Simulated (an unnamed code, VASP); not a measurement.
# FeNi (Tetrataenite) in two plane-wave programs, part 2 of 2

Aim: how closely do two programs agree when they are given the same cell, functional and k mesh? The cell is taken from a series of VASP runs on this material, whose earlier steps may have relaxed, scaled or displaced it; both programs get it as it stands.

VASP 6.6.1 and the unnamed code.

So far: Starting point; VASP: relaxation of cell and atoms, PBEsol.

### Step 3. The unnamed code: relaxation of cell and atoms, PBEsol

Level of this step: the unnamed code beside VASP: Kohn-Sham DFT, plane waves, PBEsol (unnamed code).

The unnamed code runs on its default PAW (the set named soft_2) files.

The same cell, functional, mesh and smearing now go to the unnamed code, which takes its cutoff from its data sets.

Input file input.yaml:

```yaml
crystal:
  lattice:
    - [2.4680860064, 0.0, 0.0]
    - [0.0, 2.4680860064, 0.0]
    - [0.0, 0.0, 3.5321317086]
  atoms:
    - { symbol: Ni, position: [0.5, 0.5, 0.5], spin: 1.0 }
    - { symbol: Fe, position: [0.0, 0.0, 0.0], spin: 3.0 }
hamiltonian:
  xc: pbesol
  pseudopotentials: { kind: paw }
magnetization:
  spin_polarized: true
kpoints:
  mp_grid: { grid: [18, 18, 12] }
scf:
  occupations: { method: methfessel_paxton, width: 0.15 }
relax:
  f_tol: 0.01
  max_steps: 60
  cell: { stress_tol: 0.05 }
output:
  forces: true
  stress: true
```

The run is started by

```bash
$ dft run input.yaml --threads 4 --pin off --max-ram 9216MiB --backend cpu --events-out ev --progress --plain --runs-dir out
```

Numbers of over 12 decimals in the logs are rounded to 6 here.

The program printed:

```text
Engine: dft, aarch64-unknown-linux-gnu
Pseudopotentials: kind: paw
Pseudopotential: Ni, paw, valence charge 18, recommended cutoff 420 eV (normal), Ni.paw
Pseudopotential: Fe, paw, valence charge 16, recommended cutoff 420 eV (normal), Fe.paw
Functional definition: PBEsol
  exchange = pbesol_x
  correlation = pbesol_c
Crystal: 2 atoms, lattice volume = 21.516 Å³
Basis set: ecut = 420 eV, 403 PW (Γ), exchange–correlation on 36×36×48 points (8 copies of the dense FFT grid, shifted against one another)
Bands: 23, of which v1, the nominal top of the filled ones, is band 17 counted from 1 (16 counted from 0)
Symmetry: 16 space group operations
Space group: P4/mmm (ITA 123), of the structure as read, at distance tolerance 2.8e-5 Å
Magnetic group: BNS 123.339 (UNI 999), of the structure as read, at distance tolerance 2.8e-5 Å
k-points: 385 of 3888
Non-local potential: Ni, projectors of the file, l = 0: 3, l = 1: 2, l = 2: 3, l = 3: 1
Non-local potential: Fe, projectors of the file, l = 0: 3, l = 1: 2, l = 2: 3, l = 3: 1
PAW form: soft (Blöchl's): semilocal exchange-correlation on the pseudo side does not see the compensation charge
PAW frozen core: Ni, regenerated for the run's functional, and the local potential with it (the file was generated under x = pbe(κ = 0.804, μ = 0.219515), c = pbe(β = 0.066725))
PAW frozen core: Fe, regenerated for the run's functional, and the local potential with it (the file was generated under x = pbe(κ = 0.804, μ = 0.219515), c = pbe(β = 0.066725))
PAW one-centre angular grid: Ni, 590 points (default); XC on 64 Gauss nodes
PAW one-centre angular grid: Fe, 590 points (default); XC on 64 Gauss nodes
Initial density: superposition of atomic densities (chi_scale 0.1, normalization cell)
Starting moments: Σ|m| = 4 μB on 2 of 2 sites
Initial wavefunctions: pseudopotential atomic-orbital guess
Functional: x = pbesol(κ = 0.804, μ = 0.123457), c = pbesol(β = 0.046)
SCF iter   1: F=—  HF=-10253.324796 eV  |F-HF|=—  |Δ(HF+E_count)|=         —  Δρ=7.80e-2 (↑6.52e-2 ↓7.80e-2)  dr2=2.54e0  dr2_m=8.01e-2  M=3.457 μB ∫|m|=3.598 μB  β_m=0.30  ethr=3.10e-3  ⟨swp⟩=4.6  Hψ=63498  notcnv=0
Mixer restart at iter 1: flushing history
preconditioner: auto → none  [metal: Δε(μ)=0.009 eV  Ē_g=9.327 eV  σ=0.150 eV  W_gap=0.03  n_scr=6 (ndim 8)  ℏωp=34.0 eV  f_vac=0.000  D(μ)=1.61/eV (n_scr^D=20)  sad-step TF]
SCF iter   2: F=—  HF=-10252.517327 eV  |F-HF|=—  |Δ(HF+E_count)|=   8.07e-1  Δρ=3.20e-2 (↑1.93e-2 ↓3.20e-2)  dr2=3.04e-1  dr2_m=4.01e-2  M=3.443 μB ∫|m|=3.609 μB  β_m=0.33  ethr=3.10e-3  ⟨swp⟩=2.5  Hψ=33012  notcnv=0  defer=922
SCF iter   3: F=—  HF=-10253.070780 eV  |F-HF|=—  |Δ(HF+E_count)|=   5.53e-1  Δρ=1.98e-2 (↑1.98e-2 ↓1.53e-2)  dr2=1.35e-1  dr2_m=2.29e-2  M=3.402 μB ∫|m|=3.597 μB  β_m=0.31  ethr=8.93e-4  ⟨swp⟩=2.3  Hψ=29013  notcnv=0  defer=922
SCF iter   4: F=—  HF=-10253.313260 eV  |F-HF|=—  |Δ(HF+E_count)|=         —  Δρ=2.61e-2 (↑1.08e-2 ↓2.61e-2)  dr2=8.10e-2  dr2_m=4.43e-2  M=3.243 μB ∫|m|=3.433 μB  β_m=0.31  ethr=3.98e-4  ⟨swp⟩=2.2  Hψ=30603  notcnv=0  defer=889
Mixer restart at iter 4: flushing history
SCF iter   5: F=—  HF=-10253.586589 eV  |F-HF|=—  |Δ(HF+E_count)|=   2.73e-1  Δρ=1.17e-2 (↑1.09e-2 ↓1.17e-2)  dr2=3.45e-2  dr2_m=1.60e-2  M=3.237 μB ∫|m|=3.439 μB  β_m=0.32  ethr=2.38e-4  ⟨swp⟩=2.0  Hψ=28935  notcnv=0  defer=886
SCF iter   6: F=—  HF=-10253.717014 eV  |F-HF|=—  |Δ(HF+E_count)|=   1.30e-1  Δρ=1.91e-2 (↑7.01e-3 ↓1.91e-2)  dr2=6.47e-2  dr2_m=1.82e-2  M=3.205 μB ∫|m|=3.414 μB  β_m=0.09  ethr=1.01e-4  ⟨swp⟩=2.6  Hψ=33874  notcnv=0  defer=850
SCF iter   7: F=—  HF=-10253.784123 eV  |F-HF|=—  |Δ(HF+E_count)|=   6.71e-2  Δρ=9.91e-3 (↑4.66e-3 ↓9.91e-3)  dr2=6.22e-3  dr2_m=9.21e-3  M=3.204 μB ∫|m|=3.418 μB  β_m=0.26  ethr=1.01e-4  ⟨swp⟩=2.1  Hψ=27520  notcnv=0  defer=841
SCF iter   8: F=—  HF=-10253.911554 eV  |F-HF|=—  |Δ(HF+E_count)|=   1.27e-1  Δρ=3.92e-3 (↑2.39e-3 ↓3.92e-3)  dr2=1.76e-3  dr2_m=1.50e-3  M=3.180 μB ∫|m|=3.408 μB  β_m=0.30  ethr=1.83e-5  ⟨swp⟩=2.2  Hψ=31173  notcnv=0  defer=845
SCF iter   9: F=—  HF=-10253.939914 eV  |F-HF|=—  |Δ(HF+E_count)|=   2.84e-2  Δρ=5.98e-4 (↑4.41e-4 ↓5.98e-4)  dr2=9.07e-5  dr2_m=1.58e-5  M=3.156 μB ∫|m|=3.395 μB  β_m=0.29  ethr=5.18e-6  ⟨swp⟩=2.0  Hψ=35995  notcnv=0  defer=841
SCF iter  10: F=—  HF=-10253.940140 eV  |F-HF|=—  |Δ(HF+E_count)|=   2.26e-4  Δρ=2.65e-4 (↑2.13e-4 ↓2.65e-4)  dr2=3.45e-6  dr2_m=8.47e-6  M=3.158 μB ∫|m|=3.396 μB  β_m=0.65  ethr=2.67e-7  ⟨swp⟩=2.1  Hψ=26288  notcnv=0  defer=837
SCF iter  11: F=—  HF=-10253.933361 eV  |F-HF|=—  |Δ(HF+E_count)|=         —  Δρ=3.25e-4 (↑8.10e-5 ↓3.25e-4)  dr2=2.20e-5  dr2_m=4.05e-6  M=3.158 μB ∫|m|=3.397 μB  β_m=0.65  ethr=1.01e-8  ⟨swp⟩=2.0  Hψ=29852  notcnv=0  defer=837
Mixer restart at iter 11: flushing history
iteration 11: the input's own smearing fills from here on; a Gaussian of 0.15 eV has filled iterations ahead of it
SCF iter  12: F=—  HF=-10253.933419 eV  |F-HF|=—  |Δ(HF+E_count)|=   5.75e-5  S|Δr|=    0.00e0  Δρ=1.46e-3 (↑7.14e-4 ↓1.46e-3)  dr2=8.82e-4  dr2_m=2.85e-5  M=3.157 μB ∫|m|=3.396 μB  β_m=0.38  ethr=1.01e-8  ⟨swp⟩=2.5  Hψ=31544  notcnv=0  defer=837  recentre
SCF iter  13: F=—  HF=-10253.933364 eV  |F-HF|=—  |Δ(HF+E_count)|=   5.46e-5  S|Δr|=    0.00e0  Δρ=4.69e-4 (↑2.00e-4 ↓4.69e-4)  dr2=8.07e-5  dr2_m=6.17e-6  M=3.158 μB ∫|m|=3.397 μB  β_m=0.27  ethr=1.01e-8  ⟨swp⟩=2.4  Hψ=31466  notcnv=0  defer=837
SCF iter  14: F=—  HF=-10253.933359 eV  |F-HF|=—  |Δ(HF+E_count)|=   5.05e-6  S|Δr|=    0.00e0  Δρ=9.56e-5 (↑3.26e-5 ↓9.56e-5)  dr2=7.49e-7  dr2_m=7.09e-7  M=3.158 μB ∫|m|=3.397 μB  β_m=0.35  ethr=1.01e-8  ⟨swp⟩=2.1  Hψ=24066  notcnv=0  defer=837
SCF iter  15: F=—  HF=-10253.933359 eV  |F-HF|=—  |Δ(HF+E_count)|=   1.20e-7  S|Δr|=    0.00e0  Δρ=2.13e-5 (↑1.60e-5 ↓2.13e-5)  dr2=4.51e-8  dr2_m=5.25e-8  M=3.158 μB ∫|m|=3.397 μB  β_m=0.49  ethr=2.94e-10  ⟨swp⟩=3.0  Hψ=65340  notcnv=0
SCF iter  16: F=-10253.933359 eV  HF=-10253.933359 eV  |F-HF|=2.80e-9  |Δ(HF+E_count)|=   5.50e-9  S|Δr|=    0.00e0  Δρ=5.74e-6 (↑5.74e-6 ↓4.66e-6)  dr2=5.34e-9  dr2_m=3.30e-9  M=3.158 μB ∫|m|=3.397 μB  ethr=1.33e-10  ⟨swp⟩=3.5  Hψ=48433  notcnv=0
SCF 1 converged in 16 iterations: F = -10253.933359 eV  dr2 = 5.34e-9
  greatest PAW one-centre occupation: 1.002 electrons in one spin orbital (limit 2), on the Fe atom at site 1 (counted from 0), in its partial waves of l = 1
relax step   1: F+E_penalty+E_count = -10253.93335918 eV  Δ(F+E_penalty+E_count) = +0.000e0 eV  max|allowed force component| = 2.465e-30 eV/Å  Δτ_max = 0.0000 Å  P = +0.051 GPa  Ω = 21.516 Å³  (16 SCF iters, dr2 threshold 1.00e-7 eV, accepted)
[...]
relax step   2: F+E_penalty+E_count = -10253.93336114 eV  Δ(F+E_penalty+E_count) = -1.954e-6 eV  max|allowed force component| = 1.972e-31 eV/Å  Δτ_max = 0.0000 Å  P = +0.022 GPa  Ω = 21.518 Å³  energy of the carried Pulay correction = -1.344e-6 eV  (5 SCF iters, dr2 threshold 4.71e-8 eV, accepted)
[...]
relax step   3: F+E_penalty+E_count = -10253.93336219 eV  Δ(F+E_penalty+E_count) = -1.056e-6 eV  max|allowed force component| = 9.466e-30 eV/Å  Δτ_max = 0.0000 Å  P = -0.000 GPa  Ω = 21.520 Å³  energy of the carried Pulay correction = -2.158e-6 eV  (5 SCF iters, dr2 threshold 1.43e-8 eV, accepted)
[...]
relax step   4: F+E_penalty+E_count = -10253.93336439 eV  Δ(F+E_penalty+E_count) = -2.202e-6 eV  max|allowed force component| = 9.861e-32 eV/Å  Δτ_max = 0.0000 Å  P = -0.001 GPa  Ω = 21.520 Å³  stress off target by 1.27e-3 GPa  SCF on the basis re-selected at this cell (its energy is not comparable with the rows above)  (7 SCF iters)
basis re-selected at this cell: Δ(F+E_penalty+E_count) = -2.202e-6 eV, ΔP = -0.000 GPa vs the last step (what re-selecting the basis moved, of the pressure what is left beyond the Pulay correction that the steps carried, after the strain that the cell walked since its last selection, with what the two solves' SCF thresholds leave and, on support functions, any second-order correction that the steps lacked; it is no m [...]
SCF converged after 7 iterations
Stability not checked: this state was not tested for a lower state beside it, because cold or Methfessel-Paxton smearing, or corrected tetrahedra, fill the levels in a way that the test cannot read (fill_not_monotonic; see scf.lower_state_search)
Magnetization: 3.1577 μB (18.5789 up, 15.4211 down)
Absolute magnetization: 3.3975 μB (∫|ρ↑−ρ↓|, with the PAW one-centre terms)
Spin contamination: 0.0667 ħ² per cell (⟨S²⟩ above its minimum at these occupations)
Per-site moments (μB) at R_I (Å): [(0.683267, 1.017896), (2.537654, 1.017896)]
Free energy (F): -10253.933364 eV
Harris-Foulkes:  -10253.933364 eV  (|F-HF|=7.28e-12)
Internal energy: -10253.934074 eV  (E = F + TS)
E sigma→0 (E₀):  -10253.933542 eV
Entropy (-TS):   0.000709 eV (0.355 meV/atom)
Fermi energy:    19.069699 eV
--- Per-component energies (eV) ---
  E_band       = -474.655495
  E_kinetic    = 634.015933
  E_local      = -5434.420433  (includes V_loc(G=0)·N_el)
  E_nonlocal   = 855.437845
  E_hartree    = 2275.327747
  E_xc         = -202.313413
  E_vxc        = -261.710381  (∫ρ·V_xc dr)
  E_paw        = -2928.807383  (= ΣΔE_a)
  E_vpaw       = -818.635105  (= ΣTr[D̂ρ^β])
  E_aug_tail   = 0.001293  (compensation charges beyond the density's cutoff)
  E_ewald      = -5453.552153
  E_core_change = 0.376491  (= ΣΔE_core)
  E_smearing   = 0.000709  (= −TS)
  E_closure    = -0.000000  (closes the sum)
  Σ components = -10253.933364   (vs F -10253.933364, Δ=0.00e0)
--- Forces (eV/Å), atoms counted from 1 ---
  atom   1  Ni     0.00000000     0.00000000     0.00000000
  atom   2  Fe     0.00000000     0.00000000     0.00000000
  max |Σ_I F_I| component: 1.97e-31 eV/Å
--- Stress (GPa, compression-positive) ---
       -0.001265       0.000000       0.000000
        0.000000      -0.001265       0.000000
        0.000000       0.000000       0.000022
  P = ⅓ Tr σ = -0.0008 GPa (-0.008 kbar)
--- Relaxed structure (3 steps of the walk, 3 accepted, 1 SCFs on fresh bases) ---
  F+E_penalty+E_count = -10253.93336439 eV   max|allowed force component| = 9.861e-32 eV/Å   (the final SCF, on the basis selected at the relaxed cell)
  cell:  # Å, volume = 21.5202 Å³
    - [2.467626, 0, 0.0]
    - [0, 2.467626, 0.0]
    - [0.0, 0.0, 3.534180]
  atoms:
    - { symbol: Ni, position: [0.5, 0.5, 0.5] }
    - { symbol: Fe, position: [0, 0, 0.0] }
```

The job ended after 41 s (4 threads of Arm Neoverse N1, shared host; peak memory 0.58 GiB; 2.6 min of CPU time).

### Step 4. Side by side

Known differences besides the potentials themselves: both relaxations stop at a tolerance, which leaves soft axes loose, and VASP keeps its plane-wave basis; the data sets hold 34 valence electrons in the unnamed code (default PAW (the set named soft_2) files) and 18 in VASP; the cutoff is 420 eV in the unnamed code and 450 eV in VASP; the unnamed code makes its cores anew for this functional, VASP keeps those of its PBE data sets; VASP leaves aspherical gradient terms in its spheres out (LASPH is not set), the unnamed code keeps them; the unnamed code adds a Pulay correction to the stress that steers its cell, VASP none; site moments are counted in spheres of each program's own size. Total energies have different zeros and are not compared.

Compared:

```
                                         quantity  unnamed  VASP  difference
                                      volume (Å³)   21.52  21.52     +0.02 %
edge a after relaxation, in the typed setting (Å)   2.468  2.468     -0.02 %
edge c after relaxation, in the typed setting (Å)   3.534  3.532     +0.06 %
                                total moment (μB)    3.16   3.17       -0.01
                               moment on Fe2 (μB)    2.54   2.54        0.00
                               moment on Ni1 (μB)    0.68   0.61       +0.07
```

The walks stopped with 0.00 GPa left in the unnamed code and 0.03 GPa in VASP; each walk ends within a tolerance, so the volume difference is uncertain by about these residues over the bulk modulus, most in soft cells.

### Step 5. VASP: relaxation of cell and atoms, PBE

The relaxed volume is the usual yardstick between codes: its relative difference is about their pressure difference at one cell divided by the bulk modulus. The cell compared in this pair holds 22.60 Å³, against 21.52 Å³ for the pair before.

Input file INCAR:

```
SYSTEM = FeNi
PREC = Accurate
ENCUT = 450
EDIFF = 1E-06
NELM = 100
ISMEAR = 1
SIGMA = 0.15
LREAL = .FALSE.
ALGO = Normal
GGA = PE
NBANDS = 16
ISPIN = 2
MAGMOM = 1 3
LMAXMIX = 4
LORBIT = 11
LWAVE = .FALSE.
LCHARG = .FALSE.
KPAR = 4
IBRION = 2
NSW = 50
ISIF = 3
EDIFFG = -0.006
```

Input file POSCAR:

```
FeNi
1.0
    2.5109465311      0.0000000000      0.0000000000
    0.0000000000      2.5109465311      0.0000000000
    0.0000000000      0.0000000000      3.5837543451
Ni Fe
1 1
Direct
    0.5000000000      0.5000000000      0.5000000000
    0.0000000000      0.0000000000      0.0000000000
```

Input file KPOINTS:

```
Automatic mesh
0
Gamma
18 18 12
0 0 0
```

Potentials, in the order of the species: Ni and Fe (PBE family, release 64).

The run is started by

```bash
$ mpirun -np 4 vasp_std
```

The program printed:

```text
[banner, memory and clock lines left out]
running    4 mpi-ranks, on    1 nodes
[...]
LDA part: xc-table for (Slater+PW92), standard interpolation
 POSCAR, INCAR and KPOINTS ok, starting setup
[...]
entering main loop
       N       E                     dE             d eps       ncg     rms          rms(c)
DAV:   1     0.717537328459E+02    0.71754E+02   -0.80716E+03 26208   0.140E+03
DAV:   2    -0.138454477951E+02   -0.85599E+02   -0.78695E+02 24776   0.230E+02
DAV:   3    -0.158242689237E+02   -0.19788E+01   -0.19400E+01 30136   0.486E+01
DAV:   4    -0.158436433782E+02   -0.19374E-01   -0.19371E-01 32920   0.389E+00
[...]
DAV:  13    -0.138388166256E+02    0.96393E-05   -0.25872E-05 37864   0.133E-01    0.340E-02
DAV:  14    -0.138388186945E+02   -0.20689E-05   -0.71153E-06 32312   0.570E-02    0.101E-02
DAV:  15    -0.138388190763E+02   -0.38184E-06   -0.10007E-06 14296   0.235E-02
   1 F= -.13838819E+02 E0= -.13838764E+02  d E =-.138388E+02  mag=     3.2452
[...]
reached required accuracy - stopping structural energy minimisation
```

From OUTCAR (step 5):

```text
  Total       -0.0026064     -0.0026064      0.0026705      0.0000000     -0.0000000     -0.0000000
  in kB       -0.1848180     -0.1848180      0.1893603      0.0000000     -0.0000000     -0.0000000
  external PRESSURE =      -0.0600919 kB  Pullay stress =       0.0000000 kB

 POSITION                                       TOTAL-FORCE (eV/Angst)
 -----------------------------------------------------------------------------------
      1.25547      1.25547      1.79188         0.000000      0.000000      0.000000
      0.00000      0.00000      0.00000         0.000000      0.000000      0.000000
 -----------------------------------------------------------------------------------
    total drift:                                0.000000     -0.000000     -0.000000

  FREE ENERGIE OF THE ION-ELECTRON SYSTEM (eV)
  ---------------------------------------------------
  free  energy   TOTEN  =       -13.8388190763 eV

  energy  without entropy=      -13.8386530493  energy(sigma->0) =      -13.83876373

 magnetization (x)
# of ion       s       p       d       tot
------------------------------------------
    1       -0.029  -0.065   0.708   0.614
    2        0.000  -0.023   2.665   2.642
--------------------------------------------------
tot         -0.029  -0.088   3.373   3.256

[... 2 parts as in an earlier step ...]

[... 2 further parts left out ...]
[key lines of the parts left out:]
E-fermi :   7.5389
```

### Step 6. The unnamed code: relaxation of cell and atoms, PBE

The same cell, functional, mesh and smearing now go to the unnamed code, which takes its cutoff from its data sets.

The cell is taken from a series of VASP runs on this material, whose earlier steps may have relaxed, scaled or displaced it; both programs get it as it stands.

input.yaml, the sections that differ from step 3:

```yaml
crystal:
  lattice:
    - [2.5109465311, 0.0, 0.0]
    - [0.0, 2.5109465311, 0.0]
    - [0.0, 0.0, 3.5837543451]
  atoms:
    - { symbol: Ni, position: [0.5, 0.5, 0.5], spin: 1.0 }
    - { symbol: Fe, position: [0.0, 0.0, 0.0], spin: 3.0 }
hamiltonian:
  xc: pbe
  pseudopotentials: { kind: paw }
output:
  forces: true
  stress: true
  write_density: true
  write_potential: true
  elf: true
  volumetric_format: npy
# magnetization, kpoints, scf, relax: as in step 3
```

The run is started by

```bash
$ dft run input.yaml --threads 4 --pin off --max-ram 9216MiB --backend cpu --events-out ev --progress --plain --runs-dir out
```

The program printed:

```text
[...]
Crystal: 2 atoms, lattice volume = 22.595 Å³
Basis set: ecut = 420 eV, 451 PW (Γ), exchange–correlation on 36×36×48 points (8 copies of the dense FFT grid, shifted against one another)
Bands: 23, of which v1, the nominal top of the filled ones, is band 17 counted from 1 (16 counted from 0)
Symmetry: 16 space group operations
[...]
k-point 384 ↓: bands = [... 13 lower, 16.6192, 17.3947, 18.5597, 19.3913, 20.6074, 26.3650, 26.3650, 26.4519, ... 2 higher]
--- Relaxed structure (3 steps of the walk, 3 accepted, 1 SCFs on fresh bases) ---
[...]
cell:  # Å, volume = 22.6211 Å³
    - [2.512403, 0, 0]
    - [0, 2.512403, 0]
    - [0, 0, 3.583730]
  atoms:
    - { symbol: Ni, position: [0.5, 0.5, 0.500000] }
    - { symbol: Fe, position: [0, 0, 0] }
[key lines of the parts left out:]
SCF converged after 7 iterations
Magnetization: 3.2509 μB (18.6255 up, 15.3745 down)
Free energy (F): -10320.340915 eV
Fermi energy:    18.143450 eV
P = ⅓ Tr σ = -0.0017 GPa (-0.017 kbar)
```

Elapsed: 46 s, on 4 threads; peak memory 0.61 GiB.

### Step 7. Differences

The two programs side by side:

```
                                         quantity  unnamed  VASP  difference
                                      volume (Å³)   22.62  22.60     +0.12 %
edge a after relaxation, in the typed setting (Å)   2.512  2.511     +0.06 %
edge c after relaxation, in the typed setting (Å)   3.584  3.584     +0.00 %
                                total moment (μB)    3.25   3.25       +0.01
                               moment on Fe2 (μB)    2.66   2.64       +0.02
                               moment on Ni1 (μB)    0.68   0.61       +0.07
```

The walks stopped with 0.00 GPa left in the unnamed code and -0.01 GPa in VASP; each walk ends within a tolerance, so the volume difference is uncertain by about these residues over the bulk modulus, most in soft cells.

### Step 8. What came out

```
difference in edge c after relaxation, in the typed setting (relaxation of cell and atoms, PBEsol) : 0.059 %
difference in volume (relaxation of cell and atoms, PBE)                                           : 0.12 %
```

**Reading.** The difference in volume is 0.12 % (relaxation of cell and atoms, PBE), within the 1.2 % picked in this series as the mark of a large difference, as far as the stopping tolerances let one tell. How closely two codes agree says nothing of how well the functional describes the real material.

[Lines on the potential files, build, host, timing and source positions are cut from VASP's logs without a mark.]

[Logs are printed without paths, hosts, clocks, repeated set-up lines and the standing remarks that a program may print on its own settings, such as how far it seeks lower states.]

[Hosts, paths, dates, database ids (printed as entryN), source tags and the programs' standing remarks are cut or masked in the printed files.]
